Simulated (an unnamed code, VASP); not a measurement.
**MnSe: VASP beside the unnamed code**

Wanted: the spread between two codes on one cell, functional and k mesh. Of the first pair: The structure shown is the start of the unnamed-code relaxation below; VASP solves that cell, so the two are compared at the walk's first step.

Method: plane waves, with VASP 6.6.1 beside it; revPBE, in the unnamed code.

In doubt: warnings of the run leave room for a lower electronic state, so energies may not be the lowest and differences between runs may mislead.

### 1. Starting point

The cell holds 4 atoms: 2 Se and 2 Mn. Cell: a = 4.367 Å, b = 4.367 Å, c = 30.158 Å, α = 90.0°, β = 90.0°, γ = 90.0°. Vacuum lies along c. The height across the vacuum is the one that the program set for its solve, not the one typed.

Coordinates:

```cif
data_structure
_symmetry_space_group_name_H-M 'P 1'
_symmetry_Int_Tables_number 1
_cell_length_a 4.3674
_cell_length_b 4.3674
_cell_length_c 30.1581
_cell_angle_alpha 90.000
_cell_angle_beta 90.000
_cell_angle_gamma 90.000
_cell_volume 575.24
loop_
_atom_site_label
_atom_site_type_symbol
_atom_site_fract_x
_atom_site_fract_y
_atom_site_fract_z
_atom_site_occupancy
Se1 Se 0.00000 0.00000 0.26213 1
Se2 Se 0.50000 0.50000 0.36755 1
Mn3 Mn 0.00000 0.50000 0.31484 1
Mn4 Mn 0.50000 0.00000 0.31484 1
```

### 2. The unnamed code: relaxation, revPBE

The unnamed code runs on its default PAW (the set named soft_2) files.

The two programs are compared at the cell with which this relaxation starts, whose forces are those of its first step.

The input, input.yaml:

```yaml
crystal:
  lattice:
    - [4.36740382, 0.0, 0.0]
    - [0.0, 4.36740382, 0.0]
    - [0.0, 0.0, 18.9900116]
  atoms:
    - { symbol: Se, position: [0.0, 0.0, 0.4162968] }
    - { symbol: Se, position: [0.5, 0.5, 0.5837032] }
    - { symbol: Mn, position: [0.0, 0.5, 0.5], spin: 4.0 }
    - { symbol: Mn, position: [0.5, 0.0, 0.5], spin: 4.0 }
  periodic: [true, true, false]
magnetization:
  spin_polarized: true
kpoints:
  mp_grid: { grid: [5, 5, 1] }
scf:
  occupations: { method: fermi_dirac, width: 0.05 }
hamiltonian:
  xc: revpbe
output:
  forces: true
  stress: true
relax:
  f_tol: 0.02
  max_steps: 50
  cell: {}
```

Started as:

```console
$ dft run input.yaml --threads 1 --pin off --max-ram 4096MiB --backend cpu --events-out ev --progress --plain --runs-dir out
```

Numbers of over 12 decimals in the logs are rounded to 6 here.

The log of the run:

```text
Warning: crystal.periodic: the lattice vector that does not repeat stood 0.000° off the slab's normal, 18.990 Å along it as the deck builds it. The run solves the slab on a vector along the normal, 30.158 Å long, with every atom where it was (on the deck's vector they left 15.81 Å outside them, and the widest stretch free of ions among them is 1.59 Å). A fractional position that the run reports is one of the run's ce [...]
crystal.periodic: the lattice vector that does not repeat stood 0.000° off the slab's normal, 18.990 Å along it as the deck builds it. The run solves the slab on a vector along the normal, 30.158 Å long, with every atom where it was (on the deck's vector they left 15.81 Å outside them, and the widest stretch free of ions among them is 1.59 Å). A fractional position that the run reports is one of the run's cell, which [...]
Engine: dft, aarch64-unknown-linux-gnu
Pseudopotentials: kind: paw
Pseudopotential: Se, paw, valence charge 16, recommended cutoff 420 eV (normal), Se.paw
Pseudopotential: Mn, paw, valence charge 15, recommended cutoff 420 eV (normal), Mn.paw
Functional definition: revPBE
  parameter kappa = 1.245
  parameter beta = 0.066725
  exchange = pbe_x(kappa = kappa, mu = beta*pi^2/3)
  correlation = pbe_c(beta = beta)
Crystal: 4 atoms, lattice volume = 575.242 Å³
Basis set: ecut = 420 eV, 11293 PW (Γ), exchange–correlation on 60×60×432 points (8 copies of the dense FFT grid, shifted against one another)
Bands: 42, of which v1, the nominal top of the filled ones, is band 31 counted from 1 (30 counted from 0)
Symmetry: 16 space group operations
Space group: P4/nmm (ITA 129), of the structure as read, at distance tolerance 8.3e-5 Å
Magnetic group: BNS 129.411 (UNI 1071), of the structure as read, at distance tolerance 8.3e-5 Å
k-points: 6 of 25
Non-local potential: Se, projectors of the file, l = 0: 2, l = 1: 2, l = 2: 3, l = 3: 1
Non-local potential: Mn, projectors of the file, l = 0: 3, l = 1: 2, l = 2: 3, l = 3: 1
PAW form: soft (Blöchl's): semilocal exchange-correlation on the pseudo side does not see the compensation charge
PAW frozen core: Se, regenerated for the run's functional, and the local potential with it (the file was generated under x = pbe(κ = 0.804, μ = 0.219515), c = pbe(β = 0.066725))
PAW frozen core: Mn, regenerated for the run's functional, and the local potential with it (the file was generated under x = pbe(κ = 0.804, μ = 0.219515), c = pbe(β = 0.066725))
PAW one-centre angular grid: Se, 590 points (default); XC on 64 Gauss nodes
PAW one-centre angular grid: Mn, 590 points (default); XC on 64 Gauss nodes
Initial density: superposition of atomic densities (neutral atoms: chi_scale 0, normalization atom)
Starting moments: Σ|m| = 8 μB on 2 of 4 sites
[...]
SCF iter   4: F=—  HF=-18752.502566 eV  |F-HF|=—  |Δ(HF+E_count)|=   4.71e-3  Δρ=7.36e-6 (↑7.36e-6 ↓6.59e-6)  dr2=1.56e-7  dr2_m=3.38e-8  M=9.873 μB ∫|m|=9.885 μB  β_m=0.71  ethr=9.11e-9  ⟨swp⟩=4.2  Hψ=1217  notcnv=0  defer=2
SCF iter   5: F=—  HF=-18752.502798 eV  |F-HF|=—  |Δ(HF+E_count)|=   2.33e-4  Δρ=1.34e-6 (↑1.34e-6 ↓1.32e-6)  dr2=9.63e-8  dr2_m=6.46e-9  M=9.873 μB ∫|m|=9.886 μB  β_m=0.80  ethr=2.51e-10  ⟨swp⟩=4.1  Hψ=1278  notcnv=0  defer=12
SCF iter   6: F=—  HF=-18752.502799 eV  |F-HF|=—  |Δ(HF+E_count)|=   5.23e-7  Δρ=8.19e-7 (↑8.19e-7 ↓3.36e-7)  dr2=1.07e-8  dr2_m=5.08e-10  M=9.873 μB ∫|m|=9.886 μB  β_m=0.65  ethr=1.55e-10  ⟨swp⟩=2.3  Hψ=707  notcnv=0  defer=13
SCF iter   7: F=—  HF=-18752.502799 eV  |F-HF|=—  |Δ(HF+E_count)|=   9.36e-8  Δρ=1.69e-7 (↑1.69e-7 ↓9.45e-8)  dr2=6.80e-10  dr2_m=4.20e-11  M=9.873 μB ∫|m|=9.886 μB  β_m=0.68  ethr=1.73e-11  ⟨swp⟩=3.2  Hψ=873  notcnv=0  defer=13
SCF iter   8: F=—  HF=-18752.504066 eV  |F-HF|=—  |Δ(HF+E_count)|=   1.27e-3  Δρ=1.70e-6 (↑1.70e-6 ↓1.17e-6)  dr2=7.81e-8  dr2_m=3.52e-9  M=9.873 μB ∫|m|=9.886 μB  β_m=0.68  ethr=1.10e-12  ⟨swp⟩=6.8  Hψ=1703  notcnv=0  defer=27
SCF iter   9: F=—  HF=-18752.504066 eV  |F-HF|=—  |Δ(HF+E_count)|=   3.29e-9  Δρ=1.71e-6 (↑1.71e-6 ↓1.18e-6)  dr2=7.71e-8  dr2_m=3.69e-9  M=9.873 μB ∫|m|=9.886 μB  β_m=0.55  ethr=1.10e-12  ⟨swp⟩=1.3  Hψ=523  notcnv=0  defer=27
SCF iter  10: F=—  HF=-18752.504066 eV  |F-HF|=—  |Δ(HF+E_count)|=   2.71e-8  Δρ=1.74e-6 (↑1.74e-6 ↓1.18e-6)  dr2=8.04e-8  dr2_m=3.71e-9  M=9.873 μB ∫|m|=9.886 μB  β_m=0.59  ethr=1.10e-12  ⟨swp⟩=2.1  Hψ=600  notcnv=0  defer=27
SCF iter  11: F=—  HF=-18752.504066 eV  |F-HF|=—  |Δ(HF+E_count)|=   2.55e-8  Δρ=1.70e-6 (↑1.70e-6 ↓1.18e-6)  dr2=7.52e-8  dr2_m=3.85e-9  M=9.873 μB ∫|m|=9.886 μB  β_m=0.39  ethr=1.10e-12  ⟨swp⟩=2.8  Hψ=732  notcnv=0  defer=27
SCF iter  12: F=—  HF=-18752.504066 eV  |F-HF|=—  |Δ(HF+E_count)|=   5.90e-9  Δρ=1.68e-6 (↑1.68e-6 ↓1.18e-6)  dr2=7.63e-8  dr2_m=3.61e-9  M=9.873 μB ∫|m|=9.886 μB  β_m=0.32  ethr=1.10e-12  ⟨swp⟩=1.9  Hψ=592  notcnv=0  defer=27
SCF iter  13: F=—  HF=-18752.504066 eV  |F-HF|=—  |Δ(HF+E_count)|=   1.20e-7  Δρ=1.69e-6 (↑1.69e-6 ↓1.18e-6)  dr2=7.58e-8  dr2_m=3.70e-9  M=9.873 μB ∫|m|=9.886 μB  β_m=0.21  ethr=1.10e-12  ⟨swp⟩=2.2  Hψ=582  notcnv=0  defer=27
SCF iter  14: F=—  HF=-18752.504066 eV  |F-HF|=—  |Δ(HF+E_count)|=   1.21e-7  Δρ=1.69e-6 (↑1.69e-6 ↓1.19e-6)  dr2=7.28e-8  dr2_m=4.02e-9  M=9.873 μB ∫|m|=9.886 μB  β_m=0.13  ethr=1.10e-12  ⟨swp⟩=2.7  Hψ=683  notcnv=0  defer=27
SCF iter  15: F=—  HF=-18752.504066 eV  |F-HF|=—  |Δ(HF+E_count)|=   3.95e-8  Δρ=1.69e-6 (↑1.69e-6 ↓1.19e-6)  dr2=7.75e-8  dr2_m=3.54e-9  M=9.873 μB ∫|m|=9.886 μB  β_m=0.14  ethr=1.10e-12  ⟨swp⟩=2.8  Hψ=747  notcnv=0  defer=27
SCF iter  16: F=—  HF=-18752.504063 eV  |F-HF|=—  |Δ(HF+E_count)|=   3.47e-6  Δρ=7.36e-6 (↑2.53e-6 ↓7.36e-6)  dr2=4.10e-7  dr2_m=1.08e-7  M=9.873 μB ∫|m|=9.886 μB  β_m=0.10  ethr=1.10e-12  ⟨swp⟩=5.2  Hψ=1548  notcnv=0  defer=28  recentre
SCF iter  17: F=—  HF=-18752.504065 eV  |F-HF|=—  |Δ(HF+E_count)|=   2.76e-6  Δρ=1.28e-6 (↑1.28e-6 ↓1.11e-6)  dr2=2.90e-8  dr2_m=2.78e-9  M=9.873 μB ∫|m|=9.885 μB  β_m=0.43  ethr=1.10e-12  ⟨swp⟩=5.2  Hψ=1606  notcnv=0  defer=27
SCF iter  18: F=—  HF=-18752.504066 eV  |F-HF|=—  |Δ(HF+E_count)|=   3.54e-7  Δρ=6.83e-7 (↑6.51e-7 ↓6.83e-7)  dr2=9.31e-9  dr2_m=8.50e-10  M=9.873 μB ∫|m|=9.886 μB  β_m=0.67  ethr=1.10e-12  ⟨swp⟩=3.6  Hψ=1113  notcnv=0  defer=27
SCF iter  19: F=—  HF=-18752.504066 eV  |F-HF|=—  |Δ(HF+E_count)|=   5.49e-7  Δρ=3.62e-7 (↑3.62e-7 ↓1.72e-7)  dr2=7.41e-10  dr2_m=2.70e-10  M=9.873 μB ∫|m|=9.886 μB  β_m=0.65  ethr=1.10e-12  ⟨swp⟩=4.0  Hψ=1118  notcnv=0  defer=29
SCF iter  20: F=—  HF=-18752.504066 eV  |F-HF|=—  |Δ(HF+E_count)|=   6.54e-8  Δρ=5.66e-8 (↑5.66e-8 ↓4.69e-8)  dr2=2.96e-11  dr2_m=6.12e-12  M=9.873 μB ∫|m|=9.886 μB  β_m=0.67  ethr=1.10e-12  ⟨swp⟩=3.2  Hψ=955  notcnv=0  defer=29
iter 21 met the thresholds in force, and the SCF goes on: an eigenvalue changes by 2.18 meV, over its tolerance of 0.05 meV (output.eigenvalues, Limitations)
SCF iter  21: F=-18752.504066 eV  HF=-18752.504066 eV  |F-HF|=1.39e-9  |Δ(HF+E_count)|=   5.88e-9  Δρ=5.41e-8 (↑3.78e-8 ↓5.41e-8)  dr2=1.43e-11  dr2_m=9.87e-12  M=9.873 μB ∫|m|=9.886 μB  β_m=0.77  ethr=1.00e-12  ⟨swp⟩=7.0  Hψ=2598  notcnv=0
SCF iter  22: F=-18752.504066 eV  HF=-18752.504066 eV  |F-HF|=3.64e-12  |Δ(HF+E_count)|=   1.35e-9  Δρ=6.78e-9 (↑6.78e-9 ↓5.91e-9)  dr2=5.03e-13  dr2_m=1.30e-13  M=9.873 μB ∫|m|=9.886 μB  ethr=1.00e-12  ⟨swp⟩=6.0  Hψ=2318  notcnv=0
SCF 7 converged in 22 iterations: F = -18752.504066 eV  dr2 = 5.03e-13
relax step   7: F+E_penalty+E_count = -18752.50406624 eV  Δ(F+E_penalty+E_count) = -1.097e-3 eV  max|allowed force component| = 3.319e-3 eV/Å  Δτ_max = 0.0000 Å  P = +0.001 N/m  Ω = 604.309 Å³  fix = [c, alpha, beta]  reactions: c +0.000 N/m  stress off target by 6.64e-4 N/m on what of the cell is left free  SCF on the basis re-selected at this cell (its energy is not comparable with the rows above)  (22 SCF iters)
basis re-selected at this cell: Δ(F+E_penalty+E_count) = -1.097e-3 eV, ΔP = -0.001 N/m vs the last step (what re-selecting the basis moved, of the pressure what is left beyond the Pulay correction that the steps carried, after the strain that the cell walked since its last selection, with what the two solves' SCF thresholds leave and, on support functions, any second-order correction that the steps lacked; it is no m [...]
WARN: an SCF from antiferromagnetic starting moments (0.00, 0.00, -4.38, 4.38 Bohr magnetons, atom by atom) was not made, by what the run has read of turns of its moments that order reads lower: the deck asks for what bars it, or types moments that do (magnetization.spin_polarized, in the input reference, names some of the keys), or the run goes by scf.lower_state_search: light, the default, which as a rule tries one only behind a close that has lost an order of both signs, or on which an open d or half-filled 4f shell of a PAW file has lost a moment that was set nearer to Hund's than to what is left; [rest of the remark cut]
SCF converged after 22 iterations
an eigenvalue changed by more than its tolerance at an iteration that met the thresholds in force, so the SCF went on 1 time: the last check found none over its tolerance
Magnetization: 9.8727 μB (35.9363 up, 26.0637 down)
Absolute magnetization: 9.8742 μB (∫|ρ↑−ρ↓|, with the PAW one-centre terms)
Spin contamination: 0.0353 ħ² per cell (⟨S²⟩ above its minimum at these occupations)
Per-site moments (μB) at R_I (Å): [(0.125935, 1.081624), (0.125935, 1.081624), (4.299247, 1.081624), (4.299247, 1.081624)]
Free energy (F): -18752.504066 eV
Harris-Foulkes:  -18752.504066 eV  (|F-HF|=3.64e-12)
Internal energy: -18752.489835 eV  (E = F + TS)
E sigma→0 (E₀):  -18752.496951 eV
Entropy (-TS):   -0.014231 eV (-3.558 meV/atom)
Fermi energy:    -4.990795 eV
--- Per-component energies (eV) ---
  E_band       = -2266.478494
  E_kinetic    = 831.644650
  E_local      = -119555.314760  (includes V_loc(G=0)·N_el)
  E_nonlocal   = -689.774719
  E_hartree    = 58900.572135
  E_xc         = -429.257626
  E_vxc        = -477.228257  (∫ρ·V_xc dr)
  E_paw        = -6451.274384  (= ΣΔE_a)
  E_vpaw       = -176.948343  (= ΣTr[D̂ρ^β])
  E_aug_tail   = -0.001230  (compensation charges beyond the density's cutoff)
  E_ewald      = 48641.382020
  E_core_change = -0.465923  (= ΣΔE_core)
  E_smearing   = -0.014231  (= −TS)
  E_closure    = 0.000000  (closes the sum)
  Σ components = -18752.504066   (vs F -18752.504066, Δ=0.00e0)
--- Forces (eV/Å), atoms counted from 1 ---
  atom   1  Se     0.00000000     0.00000000     0.00331940
  atom   2  Se     0.00000000     0.00000000    -0.00331940
  atom   3  Mn     0.00000000     0.00000000     0.00000000
  atom   4  Mn     0.00000000     0.00000000     0.00000000
  max |Σ_I F_I| component: 4.34e-19 eV/Å
--- 2D stress c σ (N/m, compression-positive) ---
        0.000664       0.000000       0.000000
        0.000000       0.000664       0.000000
        0.000000       0.000000       0.000000
  P = ½ c Tr σ = 0.0007 N/m
--- Relaxed structure (6 steps of the walk, 6 accepted, 1 SCFs on fresh bases) ---
  F+E_penalty+E_count = -18752.50406624 eV   max|allowed force component| = 3.319e-3 eV/Å   (the final SCF, on the basis selected at the relaxed cell)
  cell:  # Å, volume = 604.3094 Å³
    - [4.476388, 0, 0.0]
    - [0, 4.476388, 0.0]
    - [0.0, 0.0, 30.158099]
  atoms:
    - { symbol: Se, position: [0, 0, 0.269546] }
    - { symbol: Se, position: [0.500000, 0.500000, 0.360136] }
    - { symbol: Mn, position: [0, 0.500000, 0.314841] }
    - { symbol: Mn, position: [0.500000, 0, 0.314841] }
```

It took 2.2 min on 1 thread of Arm Neoverse V2, shared host; peak memory 0.92 GiB.

[end of part 1 of 2]

[Lines on the potential files, build, host, timing and source positions are cut from VASP's logs without a mark.]

[Logs are printed without paths, hosts, clocks, repeated set-up lines and the standing remarks that a program may print on its own settings, such as how far it seeks lower states.]

[Hosts, paths, dates, database ids (printed as entryN), source tags and the programs' standing remarks are cut or masked in the printed files.]

[VASP runs that did not converge can be left out without a line of their own.]
